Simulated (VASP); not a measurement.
# Si (P6/mmm) in VASP: notebook, part 2 of 2

VASP 6.6.1.

## 3. Single point, PBE

File INCAR:

```
PREC     = Accurate       # precision mode
ENCUT    = 500            # plane-wave cutoff, eV
EDIFF    = 1E-6           # SCF threshold, eV
ISMEAR   = 0              # smearing method
SIGMA    = 0.022          # smearing width, eV
LREAL    = F              # projectors in reciprocal space
LASPH    = T              # aspherical terms in the spheres
NELM     = 120            # most SCF steps
ALGO     = Normal         # electronic algorithm
ISIF     = 2              # what is computed and relaxed
LWAVE    = F              # write WAVECAR
LCHARG   = F              # write CHGCAR
GGA      = PE             # functional
NBANDS   = 8              # bands
GGA_COMPAT= F
```

File KPOINTS:

```
Automatic mesh
0
Gamma
  12 12 11
```

File POSCAR:

```
Si
1.0
    2.6205428149      0.0000000000      0.0000000000
   -1.3102714075      2.2694566494      0.0000000000
    0.0000000000      0.0000000000      2.4663543900
Si
1
Direct
    0.0000000000      0.0000000000      0.0000000000
```

Potentials or basis: VASP PAW PBE potentials, release 64 (Si).

Run with:

```
$ cat potpaw_PBE.64/Si/POTCAR > POTCAR
$ mpirun -np 1 vasp_std > vasp.out
```

It took 11 s on 1 thread of Intel Xeon Platinum 8488C (Sapphire Rapids), shared host; peak memory 0.12 GiB.

The run converged. Its results:

```
Free energy            : -5.1180 eV
Pressure               : 3.0 GPa
Band gap on the k mesh : zero (band 2 reaches 17.20 eV, above the bottom of band 3 at 5.11 eV)
```

Stress tensor (GPa, compression positive):
```
1.26 0.00 0.00
0.00 1.26 0.00
0.00 0.00 6.51
```

Levels at points of the mesh, in eV from the Fermi level:
```
           k point  band 1  band 2  band 3  band 4  band 5  band 6
(0.00, 0.00, 0.00)  -14.10    7.54    8.05   10.42   10.42   12.32
(0.50, 0.00, 0.00)   -7.59   -6.78    5.20    6.56   12.94   15.21
```

## 4. Single point, PBE

File INCAR:

```
SYSTEM = Si
  PREC = Accurate
  ENCUT = 500
  EDIFF = 1E-6
  ISMEAR = 0
  SIGMA = 0.023
  LREAL = .False.
  LASPH = .True.
  NELM = 120
  ALGO = Normal
  ISIF = 2
  LWAVE = .False.
  LCHARG = .False.
  GGA = PE
  NBANDS = 8
  GGA_COMPAT = .False.
```

File KPOINTS:

```
regular mesh
0
Gamma
  12 12 11
  0 0 0
```

POSCAR is that of step 3.

Potentials or basis: VASP PAW PBE potentials, release 64 (Si).

Run with:

```
$ cat potpaw_PBE.64/Si/POTCAR > POTCAR
$ mpirun -np 1 vasp_std > vasp.out
```

OUTCAR:

```text
SYSTEM = Si
   PREC = Accurate
   ENCUT = 500
   EDIFF = 1E-6
   ISMEAR = 0
   LREAL = .False.
   LASPH = .True.
   NELM = 120
   ISIF = 2
   GGA = PE

 ion  position               nearest neighbor table
   1  0.000  0.000  0.000-

  LATTYP: Found a hexagonal cell.
 ALAT       =     2.6205428149
 C/A-ratio  =     0.9411616463

  Lattice vectors:

 A1 = (   2.6205428149,   0.0000000000,   0.0000000000)
 A2 = (  -1.3102714075,   2.2694566494,   0.0000000000)
 A3 = (   0.0000000000,   0.0000000000,   2.4663543900)

[... 435 lines left out ...]
      1      -1.1622      2.00000
      2       7.8205      2.00000
      3      15.6848      0.00000
      4      16.0581      0.00000
      5      19.1401      0.00000
      6      25.9221      0.00000
      7      26.4505      0.00000
      8      31.7405      0.00000

 [... further k-points ...]
[... 5 lines left out ...]
  --------------------------------------------------------------------------------------
  -------------------------------------------------------------------------------------
  Total        0.1156441      0.1156441      0.5961810     -0.0000000     -0.0000000      0.0000000
  in kB       12.6318023     12.6318023     65.1208522     -0.0000000     -0.0000000      0.0000000
  external PRESSURE =      30.1281523 kB  Pullay stress =       0.0000000 kB

 VOLUME and BASIS-vectors are now :
 -----------------------------------------------------------------------------
  energy-cutoff  :      500.00
  volume of cell :       14.67
      direct lattice vectors                 reciprocal lattice vectors
     2.620542815  0.000000000  0.000000000     0.381600329  0.220317053  0.000000000
    -1.310271407  2.269456649  0.000000000     0.000000000  0.440634105  0.000000000
     0.000000000  0.000000000  2.466354390     0.000000000  0.000000000  0.405456736

 POSITION                                       TOTAL-FORCE (eV/Angst)
 -----------------------------------------------------------------------------------
      0.00000      0.00000      0.00000        -0.000000      0.000000      0.000000
 -----------------------------------------------------------------------------------
    total drift:                                0.000000      0.000000      0.000000

  FREE ENERGIE OF THE ION-ELECTRON SYSTEM (eV)
  ---------------------------------------------------
  free  energy   TOTEN  =        -5.1180102167 eV

  energy  without entropy=       -5.1178145854  energy(sigma->0) =       -5.11791240
```

stdout:

```text
POSCAR found type information on POSCAR Si
 POSCAR found :  1 types and       1 ions
 scaLAPACK will be used
 LDA part: xc-table for (Slater+PW92), standard interpolation
 POSCAR, INCAR and KPOINTS ok, starting setup
 FFT: planning ... GRIDC
 FFT: planning ... GRID_SOFT
 FFT: planning ... GRID
 WAVECAR not read
 entering main loop
```

Run time: 10 s. Hardware: 1 thread of Intel Xeon Platinum 8488C (Sapphire Rapids), shared host; peak memory 0.12 GiB.

Results:

```yaml
Free_energy: -5.1180 eV
Pressure: 3.0 GPa
Band_gap_on_the_k_mesh: zero (band 2 reaches 17.20 eV, above the bottom of band 3 at 5.11 eV)
```

Stress tensor (GPa, compression positive):
```
1.26 0.00 0.00
0.00 1.26 0.00
0.00 0.00 6.51
```

Levels at points of the mesh, in eV from the Fermi level:
```csv
k point,band 1,band 2,band 3,band 4,band 5,band 6,band 7
"(0.00, 0.00, 0.00)",-14.10,7.54,8.05,10.42,10.42,12.32,12.32
"(0.50, 0.00, 0.00)",-7.59,-6.78,5.20,6.56,12.94,15.21,17.05
```

## 5. Single point, PBE

File INCAR:

```
SYSTEM = Si
ALGO     = Normal         ! electronic algorithm
EDIFF    = 1E-6           ! SCF threshold, eV
ENCUT    = 500            ! plane-wave cutoff, eV
GGA      = PE             ! functional
GGA_COMPAT= .FALSE.      
ISIF     = 2              ! what is computed and relaxed
ISMEAR   = 0              ! smearing method
LASPH    = .TRUE.         ! aspherical terms in the spheres
LCHARG   = .FALSE.        ! write CHGCAR
LREAL    = .FALSE.        ! projectors in reciprocal space
LWAVE    = .FALSE.        ! write WAVECAR
NBANDS   = 8              ! bands
NELM     = 120            ! most SCF steps
PREC     = Accurate       ! precision mode
SIGMA    = 0.024          ! smearing width, eV
```

File KPOINTS:

```
k-points
0
G
  12 12 11
  0 0 0
```

POSCAR is that of step 4.

Run with:

```
$ cat potpaw_PBE.64/Si/POTCAR > POTCAR
$ mpirun -np 1 vasp_std > vasp.out
```

It took 11 s on 1 thread of Intel Xeon Platinum 8488C (Sapphire Rapids), shared host; peak memory 0.12 GiB.

It converged, with:

```yaml
Free_energy: -5.1180 eV
Pressure: 3.0 GPa
Band_gap_on_the_k_mesh: zero (band 2 reaches 17.20 eV, above the bottom of band 3 at 5.11 eV)
```

Stress tensor (GPa, compression positive):
```
1.26 0.00 0.00
0.00 1.26 0.00
0.00 0.00 6.51
```

Levels at points of the mesh, in eV from the Fermi level:
| k point | band 1 | band 2 | band 3 | band 4 | band 5 | band 6 |
| --- | --- | --- | --- | --- | --- | --- |
| (0.00, 0.00, 0.00) | -14.10 | 7.54 | 8.05 | 10.42 | 10.42 | 12.32 |
| (0.50, 0.00, 0.00) | -7.59 | -6.78 | 5.20 | 6.56 | 12.94 | 15.21 |

## 6. Single point, PBE

File INCAR:

```
  PREC = Accurate
  ENCUT = 500
  EDIFF = 1E-6
  ISMEAR = 0
  SIGMA = 0.026000000000000002
  LREAL = F
  LASPH = T
  NELM = 120
  ALGO = Normal
  ISIF = 2
  LWAVE = F
  LCHARG = F
  GGA = PE
  NBANDS = 8
  GGA_COMPAT = F
```

File KPOINTS:

```
Automatic mesh
0
Gamma
  12 12 11
```

POSCAR is that of step 5.

Potentials or basis: VASP PAW PBE potentials, release 64 (Si).

Run with:

```
$ cat potpaw_PBE.64/Si/POTCAR > POTCAR
$ mpirun -np 1 vasp_std > vasp.out
```

It took 10 s on 1 thread of Intel Xeon Platinum 8488C (Sapphire Rapids), shared host; peak memory 0.12 GiB.

The run converged. Its results:

- Free energy: -5.1180 eV
- Pressure: 3.0 GPa
- Band gap on the k mesh: zero (band 2 reaches 17.20 eV, above the bottom of band 3 at 5.11 eV)

Stress tensor (GPa, compression positive):
```
1.26 0.00 0.00
0.00 1.26 0.00
0.00 0.00 6.51
```

Levels at points of the mesh, in eV from the Fermi level:
| k point | band 1 | band 2 | band 3 | band 4 | band 5 | band 6 |
| --- | --- | --- | --- | --- | --- | --- |
| (0.00, 0.00, 0.00) | -14.10 | 7.54 | 8.05 | 10.42 | 10.42 | 12.32 |
| (0.50, 0.00, 0.00) | -7.59 | -6.78 | 5.20 | 6.56 | 12.94 | 15.21 |

## 7. The runs side by side

| smearing | gap on the mesh (eV) | pressure (GPa) |
| --- | --- | --- |
| gaussian 0.018 eV | none | 3.0 |
| gaussian 0.022 eV | none | 3.0 |
| gaussian 0.023 eV | none | 3.0 |
| gaussian 0.024 eV | none | 3.0 |
| gaussian 0.026 eV | none | 3.0 |

Alike in all rows: task single point; level PBE; potentials or basis VASP PAW PBE potentials, release 64 (Si); no spin polarisation; cell as given; k mesh 12 × 12 × 11; cutoff (eV) 500.

Every run on the cell as given and a fine mesh finds a metal.

Total energies depend on the potentials used, so only differences within one code and one set of settings carry meaning.
